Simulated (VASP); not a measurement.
# MnTeS: energy above the lowest point against volume scale, fitted and tested on a withheld row

System: MnTeS, 1 Te, 1 Mn and 1 S in the cell, space group P3m1. It takes the structure of a Materials Project entry for TiTeS (space group 156 there), with some of its atoms replaced by other elements, volume scaled by an estimate. From the study “MnTeS: structure and properties in VASP”.

Method: PBEsol, DFT+U (Mn d 5.3 eV), spin-polarised from a ferromagnetic start; plane waves and PAW (Te, Mn_pv, S); invented cell (VASP 6.6.1). Settings shared by all rows: PAW datasets (Te, Mn_pv, S), PAW release PBE 64, 6×6×4 k-mesh, ENCUT 400 eV, ISMEAR 0, SIGMA 0.05 eV, starting moments -0.415 4.291 -0.202 μB. The run is spin-polarised, with a total moment of 3.50 μB a cell. Spin-orbit coupling is left out, and with elements this heavy it would split and shift bands near the Fermi level. The k-sampling is coarse for a metal, so the Fermi level, moments, pressures and the shape of the cell carry errors. Only the typed magnetic starts were tried, so the magnetic ground state may differ and with it the other results. Modes at Γ alone can't show that the crystal is stable at other wave vectors. The bonds form layers, and without a dispersion term the spacing between them, and what depends on it, is unreliable. All values are for a static lattice at zero temperature.

Computed values, one withheld:

```csv
volume scale,energy above the lowest point (meV/atom)
0.94,19.52
0.96,9.03
0.98,2.61
1,0.00
1.02,0.73
1.04,?
1.06,11.15
```

Fit the rows given and predict the energy above the lowest point at volume scale = 1.04.

**Law.** Energy against volume follows the Birch–Murnaghan form, which is a polynomial in the Eulerian strain: third order, a cubic in t = (V/1)^(−2/3) − 1. In symbols, E = c0 + c1 t + c2 t² + c3 t³, with energy above the lowest point in meV/atom.

**Fit.** Least squares on 6 rows gives c0 = -0.012284, c1 = 67.1092, c2 = 9437.14 and c3 = -356.681.

```csv
volume scale,t,computed,fit,computed − fit
0.94,0.042113,19.52,19.524,-0.004
0.96,0.027588,9.03,9.014,0.016
0.98,0.01356,2.61,2.632,-0.022
1,0,0.00,-0.012,0.012
1.02,-0.013115,0.73,0.732,-0.002
1.06,-0.038101,11.15,11.150,0.000
```

The slope vanishes at t = -0.003555, so the minimum lies at V = 1 × (1 + t)^(−3/2) = 1.005.

Shape and fractional positions are held, so this modulus can lie above that of a cell free to relax.

**Prediction.** At volume scale = 1.04, t = -0.025808, so the law predicts 4.548 meV/atom. The computed value is 4.58 meV/atom, 0.032 above the prediction. The row lies between fitted rows, so this is an interpolation. The miss is 2.7 times the rms residual of the fit, 0.012.

Measured cost of this study's runs, whether or not they are used above (VASP, SCF, PBEsol+U, spin-polarised, MnTeS, 3 atoms, k-mesh 6×6×4, cutoff 400 eV): 7 runs, 18 to 31 s each, on 1 MPI rank of Intel Xeon 6975P-C (Granite Rapids), shared host.

[Lines on the potential files, build, host, timing and source positions are cut from VASP's logs without a mark.]

[Logs are printed without paths, hosts, clocks, repeated set-up lines and the standing remarks that a program may print on its own settings, such as how far it seeks lower states.]

[Hosts, paths, dates, database ids (printed as entryN), source tags and the programs' standing remarks are cut or masked in the printed files.]

[A measured line is paired with the nearest computed mode of its activity, which favours agreement.]

[In band tables of VASP the shares of atoms and orbitals are scaled to a sum of 1 inside the atoms' spheres.]
